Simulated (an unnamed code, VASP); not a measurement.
**Cu2O (Cuprite): VASP beside the unnamed code**

One calculation is typed for both programs; each brings its own data sets and cutoff. How far apart do they land?

Method: plane waves, with VASP 6.6.1 beside it; band structure at PBEsol and band structure at PBE, in the unnamed code.

### 1. Set-up

It takes space group Pn-3m (No. 224, cubic). The conventional cell has a = 4.269 Å, b = 4.269 Å, c = 4.269 Å, α = 90.00°, β = 90.00°, γ = 90.00°. Cu has 2 O at 1.85 Å nearest. Nearest to O lie 4 Cu at 1.85 Å. Farther neighbours and most contacts between anions are not listed.

Coordinates:

```cif
data_structure
_symmetry_space_group_name_H-M 'P 1'
_symmetry_Int_Tables_number 1
_cell_length_a 4.2685
_cell_length_b 4.2685
_cell_length_c 4.2685
_cell_angle_alpha 90.000
_cell_angle_beta 90.000
_cell_angle_gamma 90.000
_cell_volume 77.77
loop_
_atom_site_label
_atom_site_type_symbol
_atom_site_fract_x
_atom_site_fract_y
_atom_site_fract_z
_atom_site_occupancy
Cu1 Cu 0.25000 0.25000 0.25000 1
Cu2 Cu 0.25000 0.75000 0.75000 1
Cu3 Cu 0.75000 0.75000 0.25000 1
Cu4 Cu 0.75000 0.25000 0.75000 1
O5 O 0.00000 0.00000 0.00000 1
O6 O 0.50000 0.50000 0.50000 1
```

### 2. VASP: band structure, PBEsol

Levels along a path test the potential and the projectors away from the mesh points.

Lines of VASP's logs that name or quote its potential files are left out.

The input, INCAR:

```
SYSTEM = Cu2O
PREC = Accurate
ENCUT = 520
EDIFF = 1E-06
NELM = 100
ISMEAR = 0
SIGMA = 0.02
LREAL = .FALSE.
ALGO = Normal
GGA = PS
NBANDS = 44
LASPH = .TRUE.
LORBIT = 11
LWAVE = .FALSE.
LCHARG = .FALSE.
KPAR = 2
NCORE = 4
```

The input, POSCAR:

```
Cu2O
1.0
    4.2685000000      0.0000000000      0.0000000000
    0.0000000000      4.2685000000      0.0000000000
    0.0000000000      0.0000000000      4.2685000000
Cu O
4 2
Direct
    0.2500000000      0.2500000000      0.2500000000
    0.2500000000      0.7500000000      0.7500000000
    0.7500000000      0.7500000000      0.2500000000
    0.7500000000      0.2500000000      0.7500000000
    0.0000000000      0.0000000000      0.0000000000
    0.5000000000      0.5000000000      0.5000000000
```

The input, KPOINTS:

```
Automatic mesh
0
Gamma
3 3 3
0 0 0
```

The input, KPOINTS_OPT:

```
Line mode
16
Line-mode
Reciprocal
  0.00000000   0.00000000   0.00000000 GAMMA
  0.00000000   0.50000000   0.00000000 X

  0.00000000   0.50000000   0.00000000 X
  0.50000000   0.50000000   0.00000000 M

  0.50000000   0.50000000   0.00000000 M
  0.00000000   0.00000000   0.00000000 GAMMA

  0.00000000   0.00000000   0.00000000 GAMMA
  0.50000000   0.50000000   0.50000000 R

  0.50000000   0.50000000   0.50000000 R
  0.00000000   0.50000000   0.00000000 X

  0.50000000   0.50000000   0.00000000 M
  0.50000000   0.50000000   0.50000000 R
```

The projector-augmented-wave data sets are Cu and O (PBE family, release 64).

Launch:

```bash
mpirun -np 8 vasp_std
```

Numbers of over 12 decimals in the logs are rounded to 6 here.

What it wrote:

```text
[banner, memory and clock lines left out]
running    8 mpi-ranks, on    1 nodes
 distrk:  each k-point on    4 cores,    2 groups
 distr:  one band on    4 cores,    1 groups

 POSCAR found type information on POSCAR CuO
 POSCAR found :  2 types and       6 ions
|                                                                             |
|               ----> ADVICE to this user running VASP <----                  |
|                                                                             |
|     You enforced a specific xc type in the INCAR file but a different       |
|     [... a line on the potential file left out ...]
|     I HOPE YOU KNOW WHAT YOU ARE DOING!                                     |
|                                                                             |

 LDA part: xc-table for (Slater+PW92), standard interpolation
 POSCAR, INCAR and KPOINTS ok, starting setup
 FFT: planning ... GRIDC
 FFT: planning ... GRID_SOFT
 FFT: planning ... GRID
 WAVECAR not read
 entering main loop
       N       E                     dE             d eps       ncg     rms          rms(c)
DAV:   1     0.529715335869E+03    0.52972E+03   -0.23884E+04   372   0.200E+03
DAV:   2     0.564780757121E+02   -0.47324E+03   -0.43632E+03   352   0.398E+02
DAV:   3    -0.309474765632E+02   -0.87426E+02   -0.81600E+02   392   0.184E+02
DAV:   4    -0.361230784656E+02   -0.51756E+01   -0.51125E+01   496   0.548E+01
DAV:   5    -0.361721001067E+02   -0.49022E-01   -0.48989E-01   448   0.591E+00    0.195E+01
DAV:   6    -0.342003861276E+02    0.19717E+01   -0.48042E+01   452   0.123E+02    0.139E+01
DAV:   7    -0.299268982754E+02    0.42735E+01   -0.13093E+01   468   0.803E+01    0.282E+00
DAV:   8    -0.299435995773E+02   -0.16701E-01   -0.10084E+00   504   0.656E+00    0.148E+00
DAV:   9    -0.299182774508E+02    0.25322E-01   -0.49096E-02   456   0.262E+00    0.573E-01
DAV:  10    -0.299133226565E+02    0.49548E-02   -0.19798E-02   472   0.213E+00    0.189E-01
DAV:  11    -0.299130496201E+02    0.27304E-03   -0.21283E-03   488   0.544E-01    0.759E-02
DAV:  12    -0.299129492294E+02    0.10039E-03   -0.31216E-04   464   0.186E-01    0.164E-02
DAV:  13    -0.299129515988E+02   -0.23694E-05   -0.67524E-05   460   0.954E-02    0.713E-03
DAV:  14    -0.299129511629E+02    0.43592E-06   -0.56375E-06   396   0.363E-02
   1 F= -.29912951E+02 E0= -.29912951E+02  d E =-.114421E-35
 Start KPOINTS_OPT (optional k-point list driver)
k-point batch [1-4\96]
       N       E                     dE             ncg
DAV:   1     0.237424963984E+04    0.19073E+04      352
DAV:   2     0.478368228614E+03   -0.18959E+04      352
DAV:   3     0.124832640133E+03   -0.35354E+03      376
DAV:   4     0.101523119250E+03   -0.23310E+02      500
DAV:   5     0.101263454443E+03   -0.25966E+00      452
DAV:   6     0.101259642656E+03   -0.38118E-02      488
DAV:   7     0.101259542751E+03   -0.99906E-04      456
DAV:   8     0.101259538481E+03   -0.42700E-05      448
DAV:   9     0.101259538345E+03   -0.13607E-06      284
[...]
k-point batch [93-96\96]
       N       E                     dE             ncg
DAV:   1     0.237962750853E+04   -0.57709E+04      352
DAV:   2     0.454132431145E+03   -0.19255E+04      352
DAV:   3     0.107755337010E+03   -0.34638E+03      360
DAV:   4     0.899678082095E+02   -0.17788E+02      464
DAV:   5     0.896797511619E+02   -0.28806E+00      432
DAV:   6     0.896721954206E+02   -0.75557E-02      464
DAV:   7     0.896719036618E+02   -0.29176E-03      424
DAV:   8     0.896718885646E+02   -0.15097E-04      376
DAV:   9     0.896718876653E+02   -0.89928E-06      328
```

From OUTCAR (step 2):

```text
ion  position               nearest neighbor table
   1  0.250  0.250  0.250-   5 1.85   6 1.85
   2  0.250  0.750  0.750-   5 1.85   6 1.85
   3  0.750  0.750  0.250-   5 1.85   6 1.85
   4  0.750  0.250  0.750-   5 1.85   6 1.85
   5  0.000  0.000  0.000-   1 1.85   2 1.85   3 1.85   4 1.85
   6  0.500  0.500  0.500-   1 1.85   2 1.85   3 1.85   4 1.85

  LATTYP: Found a simple cubic cell.
 ALAT       =     4.2685000000

 Subroutine GETGRP returns: Found 48 space group operations
 (whereof 24 operations were pure point group operations)

The static configuration has the point symmetry T_d .
 The point group associated with its full space group is O_h .

 Found      4 irreducible k-points:

   k-points           NKPTS =      4   k-points in BZ     NKDIM =      4   number of bands    NBANDS=     44

   dimension x,y,z NGX =    32 NGY =   32 NGZ =   32
   dimension x,y,z NGXF=    64 NGYF=   64 NGZF=   64

   ENCUT  =  520.0 eV  38.22 Ry    6.18 a.u.   7.94  7.94  7.94*2*pi/ulx,y,z

   NELECT =      56.0000    total number of electrons

 k-points in reciprocal lattice and weights: Automatic mesh
   0.00000000  0.00000000  0.00000000       0.037
   0.33333333  0.00000000  0.00000000       0.222
   0.33333333  0.33333333  0.00000000       0.444
   0.33333333  0.33333333  0.33333333       0.296

 average (electrostatic) potential at core
       1 -65.9577       2 -65.9577       3 -65.9577       4 -65.9577       5 -72.0310
       6 -72.0310

 E-fermi :   4.7268

 k-point     1 :       0.0000    0.0000    0.0000
  band No.  band energies     occupation
    ...
     24       2.9941      2.00000
     25       2.9941      2.00000
     26       4.5524      2.00000
     27       4.5524      2.00000
     28       4.5524      2.00000
     29       5.0429      0.00000
     30       5.7417      0.00000
     31       5.7417      0.00000
     32      12.4157      0.00000
     33      12.4157      0.00000
    ...

 k-point     2 :       0.3333    0.0000    0.0000
  band No.  band energies     occupation
    ...
     24       2.8978      2.00000
     25       3.1618      2.00000
     26       3.1618      2.00000
     27       4.3007      2.00000
     28       4.3007      2.00000
     29       5.9438      0.00000
     30       7.2536      0.00000
     31       7.2669      0.00000
     32      10.5040      0.00000
     33      12.0263      0.00000
    ...

 k-point     3 :       0.3333    0.3333    0.0000
  band No.  band energies     occupation
    ...
     24       3.1769      2.00000
     25       3.2076      2.00000
     26       3.2508      2.00000
     27       3.9026      2.00000
     28       4.1048      2.00000
     29       6.3669      0.00000
     30       6.9097      0.00000
     31       8.0968      0.00000
     32       8.8790      0.00000
     33      11.1564      0.00000
    ...

  Total       -1.3443525     -1.3443525     -1.3443525     -0.0000000      0.0000000     -0.0000000
  in kB      -27.6947780    -27.6947780    -27.6947780     -0.0000000      0.0000000     -0.0000000
  external PRESSURE =     -27.6947780 kB  Pullay stress =       0.0000000 kB

  energy-cutoff  :      520.00
  volume of cell :       77.77
      direct lattice vectors                 reciprocal lattice vectors
     4.268500000  0.000000000  0.000000000     0.234274335  0.000000000  0.000000000
     0.000000000  4.268500000  0.000000000     0.000000000  0.234274335  0.000000000
     0.000000000  0.000000000  4.268500000     0.000000000  0.000000000  0.234274335

 POSITION                                       TOTAL-FORCE (eV/Angst)
 -----------------------------------------------------------------------------------
      1.06713      1.06713      1.06713        -0.000000     -0.000000     -0.000000
      1.06713      3.20138      3.20138        -0.000000      0.000000     -0.000000
      3.20138      3.20138      1.06713         0.000000     -0.000000      0.000000
      3.20138      1.06713      3.20138        -0.000000      0.000000      0.000000
      0.00000      0.00000      0.00000         0.000000     -0.000000     -0.000000
      2.13425      2.13425      2.13425         0.000000      0.000000     -0.000000
 -----------------------------------------------------------------------------------
    total drift:                               -0.000000      0.000000      0.000000

  FREE ENERGIE OF THE ION-ELECTRON SYSTEM (eV)
  ---------------------------------------------------
  free  energy   TOTEN  =       -29.9129511629 eV

  energy  without entropy=      -29.9129511629  energy(sigma->0) =      -29.91295116

 total charge
# of ion       s       p       d       tot
------------------------------------------
    1        0.427   0.325   9.222   9.975
    2        0.427   0.325   9.222   9.975
    3        0.427   0.325   9.222   9.975
    4        0.427   0.325   9.222   9.975
    5        1.538   3.464   0.000   5.002
    6        1.538   3.464   0.000   5.002
--------------------------------------------------
tot          4.784   8.230  36.889  49.903

[... 1 further part left out ...]
```

This run has no spin polarisation, although Cu can carry a moment. At this level the cell is under a tension of 2.8 GPa, so at these settings it is away from equilibrium.

### 3. The unnamed code: band structure, PBEsol

The unnamed code runs on its default PAW (the set named soft_2) files.

The same cell, functional, mesh and smearing now go to the unnamed code, which takes its cutoff from its data sets.

The input, input.yaml:

```yaml
crystal:
  lattice:
    - [4.2685, 0.0, 0.0]
    - [0.0, 4.2685, 0.0]
    - [0.0, 0.0, 4.2685]
  atoms:
    - { symbol: Cu, position: [0.25, 0.25, 0.25] }
    - { symbol: Cu, position: [0.25, 0.75, 0.75] }
    - { symbol: Cu, position: [0.75, 0.75, 0.25] }
    - { symbol: Cu, position: [0.75, 0.25, 0.75] }
    - { symbol: O, position: [0.0, 0.0, 0.0] }
    - { symbol: O, position: [0.5, 0.5, 0.5] }
hamiltonian:
  xc: pbesol
  pseudopotentials: { kind: paw }
kpoints:
  mp_grid: { grid: [3, 3, 3] }
  band_path:
    path:
      - [0.0, 0.0, 0.0]
      - [0.0, 0.1, 0.0]
      - [0.0, 0.2, 0.0]
      - [0.0, 0.3, 0.0]
      - [0.0, 0.43333, 0.0]
      - [0.0, 0.5, 0.0]
      - [0.1, 0.5, 0.0]
      - [0.2, 0.5, 0.0]
      - [0.33333, 0.5, 0.0]
      - [0.43333, 0.5, 0.0]
      - [0.5, 0.5, 0.0]
      - [0.36667, 0.36667, 0.0]
      - [0.26667, 0.26667, 0.0]
      - [0.16667, 0.16667, 0.0]
      - [0.06667, 0.06667, 0.0]
      - [0.03333, 0.03333, 0.03333]
      - [0.13333, 0.13333, 0.13333]
      - [0.23333, 0.23333, 0.23333]
      - [0.33333, 0.33333, 0.33333]
      - [0.46667, 0.46667, 0.46667]
      - [0.46667, 0.5, 0.46667]
      - [0.36667, 0.5, 0.36667]
      - [0.23333, 0.5, 0.23333]
      - [0.13333, 0.5, 0.13333]
      - [0.03333, 0.5, 0.03333]
      - [0.5, 0.5, 0.03333]
      - [0.5, 0.5, 0.16667]
      - [0.5, 0.5, 0.26667]
      - [0.5, 0.5, 0.36667]
      - [0.5, 0.5, 0.5]
    npoints: 1
scf:
  occupations: { method: gaussian, width: 0.02 }
  n_extra_bands: 9
output:
  forces: true
  stress: true
  eigenvalues: true
```

Launch:

```bash
dft run input.yaml --threads 4 --pin off --max-ram 9216MiB --backend cpu --events-out ev --progress --plain --runs-dir out
```

What it wrote:

```text
scf.n_extra_bands = 9 over 44 filled bands (N_el = 88.0): the run solves 53 bands
Engine: dft, aarch64-unknown-linux-gnu
Pseudopotentials: kind: paw
Pseudopotential: Cu, paw, valence charge 19, recommended cutoff 420 eV (normal), Cu.paw
Pseudopotential: O, paw, valence charge 6, recommended cutoff 420 eV (normal), O.paw
Functional definition: PBEsol
  exchange = pbesol_x
  correlation = pbesol_c
Crystal: 6 atoms, lattice volume = 77.772 Å³
Basis set: ecut = 420 eV, 1503 PW (Γ), exchange–correlation on 60×60×60 points (8 copies of the dense FFT grid, shifted against one another)
Bands: 53, of which v1, the nominal top of the filled ones, is band 44 counted from 1 (43 counted from 0)
Symmetry: 48 space group operations
Space group: Pn-3m (ITA 224), of the structure as read, at distance tolerance 4.3e-5 Å
k-points: 4 of 27
Non-local potential: Cu, projectors of the file, l = 0: 3, l = 1: 2, l = 2: 3, l = 3: 1
Non-local potential: O, projectors of the file, l = 0: 2, l = 1: 2, l = 2: 1
PAW form: soft (Blöchl's): semilocal exchange-correlation on the pseudo side does not see the compensation charge
PAW frozen core: Cu, regenerated for the run's functional, and the local potential with it (the file was generated under x = pbe(κ = 0.804, μ = 0.219515), c = pbe(β = 0.066725))
PAW frozen core: O, regenerated for the run's functional, and the local potential with it (the file was generated under x = pbe(κ = 0.804, μ = 0.219515), c = pbe(β = 0.066725))
PAW one-centre angular grid: Cu, 590 points (default); XC on 64 Gauss nodes
PAW one-centre angular grid: O, 110 points (default); XC on 64 Gauss nodes
Initial density: superposition of atomic densities (neutral atoms: chi_scale 0, normalization atom), corrected by the library's trained network
Initial wavefunctions: pseudopotential atomic-orbital guess
Functional: x = pbesol(κ = 0.804, μ = 0.123457), c = pbesol(β = 0.046)
SCF iter   1: F=—  HF=-27473.918003 eV  |F-HF|=—  |Δ(HF+E_count)|=         —  Δρ=1.86e-2  dr2=1.72e-1  ethr=1.77e-3  ⟨swp⟩=6.0  Hψ=721  notcnv=0
preconditioner: auto → Resta (q_TF=auto, 2.785 Å⁻¹)  ε∞=11.3  [insulator: Δε(μ)=0.479 eV  Ē_g=9.823 eV  σ=0.020 eV  W_gap=1.00  n_scr=26 (ndim 8)  ℏωp=31.5 eV  f_vac=0.021  D(μ)=0.00/eV (n_scr^D=0)  ε∞_Penn≈11.3]
SCF iter   2: F=—  HF=-27473.890082 eV  |F-HF|=—  |Δ(HF+E_count)|=   2.79e-2  Δρ=9.13e-3  dr2=3.39e-2  ethr=1.96e-4  ⟨swp⟩=2.2  Hψ=376  notcnv=0  defer=12
SCF iter   3: F=—  HF=-27473.877548 eV  |F-HF|=—  |Δ(HF+E_count)|=   1.25e-2  Δρ=3.67e-3  dr2=6.84e-3  ethr=3.85e-5  ⟨swp⟩=2.8  Hψ=360  notcnv=0  defer=12
SCF iter   4: F=—  HF=-27473.876479 eV  |F-HF|=—  |Δ(HF+E_count)|=   1.07e-3  Δρ=1.24e-3  dr2=9.72e-4  ethr=7.77e-6  ⟨swp⟩=2.5  Hψ=303  notcnv=0  defer=12
SCF iter   5: F=—  HF=-27473.876350 eV  |F-HF|=—  |Δ(HF+E_count)|=   1.30e-4  Δρ=3.04e-4  dr2=4.41e-5  ethr=1.10e-6  ⟨swp⟩=2.2  Hψ=266  notcnv=0  defer=12
SCF iter   6: F=—  HF=-27473.876237 eV  |F-HF|=—  |Δ(HF+E_count)|=   1.13e-4  Δρ=6.95e-5  dr2=2.34e-6  ethr=5.01e-8  ⟨swp⟩=2.0  Hψ=304  notcnv=0  defer=12
SCF iter   7: F=—  HF=-27473.876237 eV  |F-HF|=—  |Δ(HF+E_count)|=   9.80e-9  Δρ=2.85e-5  dr2=5.81e-7  ethr=2.66e-9  ⟨swp⟩=2.0  Hψ=321  notcnv=0  defer=12
SCF iter   8: F=-27473.876237 eV  HF=-27473.876237 eV  |F-HF|=5.12e-9  |Δ(HF+E_count)|=   8.98e-8  Δρ=5.66e-6  dr2=2.45e-8  ethr=1.14e-10  ⟨swp⟩=7.2  Hψ=857  notcnv=0
SCF 1 converged in 8 iterations: F = -27473.876237 eV  dr2 = 2.45e-8
  greatest PAW one-centre occupation: 1.000 electrons in one spin orbital (limit 2), on the Cu atom at site 2 (counted from 0), in its partial waves of l = 0
NSCF: frozen V_eff on 30 k-points
SCF converged after 8 iterations
Free energy (F): -27473.876237 eV
Harris-Foulkes:  -27473.876237 eV  (|F-HF|=5.12e-9)
Internal energy: -27473.876237 eV  (E = F + TS)
E sigma→0 (E₀):  -27473.876237 eV
Fermi energy:    10.979474 eV
--- Per-component energies (eV) ---
  E_band       = -1845.552945
  E_kinetic    = 1542.963976
  E_local      = -19776.246071  (includes V_loc(G=0)·N_el)
  E_nonlocal   = 1684.827913
  E_hartree    = 8617.808747
  E_xc         = -493.477243
  E_vxc        = -637.563609  (∫ρ·V_xc dr)
  E_paw        = -6824.789789  (= ΣΔE_a)
  E_vpaw       = -1895.179721  (= ΣTr[D̂ρ^β])
  E_aug_tail   = 0.005664  (compensation charges beyond the density's cutoff)
  E_ewald      = -12225.864819
  E_core_change = 0.895385  (= ΣΔE_core)
  E_smearing   = -0.000000  (= −TS)
  E_closure    = 0.000000  (closes the sum)
  Σ components = -27473.876237   (vs F -27473.876237, Δ=0.00e0)
--- Forces (eV/Å), atoms counted from 1 ---
  atom   1  Cu     0.00000000    -0.00000000     0.00000000
  atom   2  Cu     0.00000000    -0.00000000    -0.00000000
  atom   3  Cu     0.00000000    -0.00000000    -0.00000000
  atom   4  Cu     0.00000000    -0.00000000     0.00000000
  atom   5  O      0.00000000    -0.00000000    -0.00000000
  atom   6  O      0.00000000     0.00000000    -0.00000000
  max |Σ_I F_I| component: 2.31e-18 eV/Å
--- Stress (GPa, compression-positive) ---
       -3.609660      -0.000000       0.000000
       -0.000000      -3.609660       0.000000
        0.000000       0.000000      -3.609660
  P = ⅓ Tr σ = -3.6097 GPa (-36.097 kbar)
--- Band table (eV) ---
  k-point 0: bands = [... 40 lower, 9.1952, 10.7366, 10.7366, 10.7366, 11.2215, 11.8899, 11.8899, 18.5615, ... 5 higher]
  k-point 1: bands = [... 40 lower, 9.3463, 9.3463, 10.4834, 10.4834, 12.1160, 13.4103, 13.4316, 16.6608, ... 5 higher]
  k-point 2: bands = [... 40 lower, 9.3918, 9.4331, 10.0860, 10.2860, 12.5353, 13.0724, 14.2583, 15.0382, ... 5 higher]
  k-point 3: bands = [... 40 lower, 9.5221, 9.9708, 9.9708, 9.9823, 13.0291, 13.7117, 13.7117, 14.7403, ... 5 higher]
```

Elapsed: 1.3 s, on 4 threads of Arm Neoverse V2, shared host; peak memory 0.38 GiB.

### 4. Differences

Known differences besides the PAW data sets themselves: the data sets hold 88 valence electrons in the unnamed code (default PAW (the set named soft_2) files) and 56 in VASP; the cutoff is 420 eV in the unnamed code and 520 eV in VASP; the unnamed code makes its cores anew for this functional, VASP keeps those of its PBE data sets. Total energies have different zeros and are not compared.

Both answers:

```csv
quantity,unnamed code,VASP,difference
pressure (GPa),-3.61,-2.77,-0.84
gap over the path points (eV),0.485,0.490,-0.006
```

Levels at points of the path, from each program's valence-band top (eV; 4 filled, then empty):

```csv
k (reciprocal lattice),unnamed code,VASP
0.000 0.000 0.000,-1.54 0.00 0.00 0.00 0.48 1.15 1.15,-1.56 0.00 0.00 0.00 0.49 1.19 1.19
0.000 0.100 0.000,-1.55 -0.43 -0.03 -0.03 0.57 1.32 1.62,-1.57 -0.43 -0.03 -0.03 0.58 1.35 1.65
0.000 0.200 0.000,-1.57 -1.08 -0.10 -0.10 0.83 1.77 2.29,-1.58 -1.07 -0.10 -0.10 0.84 1.80 2.32
0.000 0.300 0.000,-1.45 -1.45 -0.21 -0.21 1.22 2.42 2.67,-1.45 -1.45 -0.21 -0.21 1.24 2.45 2.69
0.000 0.433 0.000,-1.22 -1.22 -0.37 -0.37 1.88 2.49 3.52,-1.22 -1.22 -0.37 -0.37 1.89 2.51 3.55
0.000 0.500 0.000,-1.18 -1.18 -0.40 -0.40 2.21 2.21 4.15,-1.18 -1.18 -0.40 -0.40 2.22 2.22 4.17
0.100 0.500 0.000,-1.20 -1.20 -0.43 -0.43 2.23 2.23 4.07,-1.19 -1.19 -0.43 -0.43 2.24 2.24 4.09
0.200 0.500 0.000,-1.22 -1.22 -0.50 -0.50 2.22 2.22 3.90,-1.22 -1.22 -0.50 -0.50 2.24 2.24 3.93
0.333 0.500 0.000,-1.23 -1.23 -0.60 -0.60 2.04 2.04 3.79,-1.23 -1.23 -0.60 -0.60 2.05 2.05 3.81
0.433 0.500 0.000,-1.21 -1.21 -0.65 -0.65 1.88 1.88 3.79,-1.20 -1.20 -0.65 -0.65 1.89 1.89 3.81
```

Among the levels compared (up to four filled and three empty ones at each point), filled levels agree within 17 meV and empty ones within 36 meV. The unnamed code's pressure holds a Pulay correction of 0.42 GPa; VASP's holds none.

### 5. What moves the difference

An all-electron run, which needs no data sets, serves as referee.

```csv
run,difference in gap over the path points (eV)
as above,-0.0056
The unnamed code's all-electron LAPW method,-0.0011
```

The further unnamed-code run took 17 s on 4 threads of Arm Neoverse V2, shared host.

(Part 1 of 2 ends here.)

[Lines on the potential files, build, host, timing and source positions are cut from VASP's logs without a mark.]

[Logs are printed without paths, hosts, clocks, repeated set-up lines and the standing remarks that a program may print on its own settings, such as how far it seeks lower states.]

[Hosts, paths, dates, database ids (printed as entryN), source tags and the programs' standing remarks are cut or masked in the printed files.]
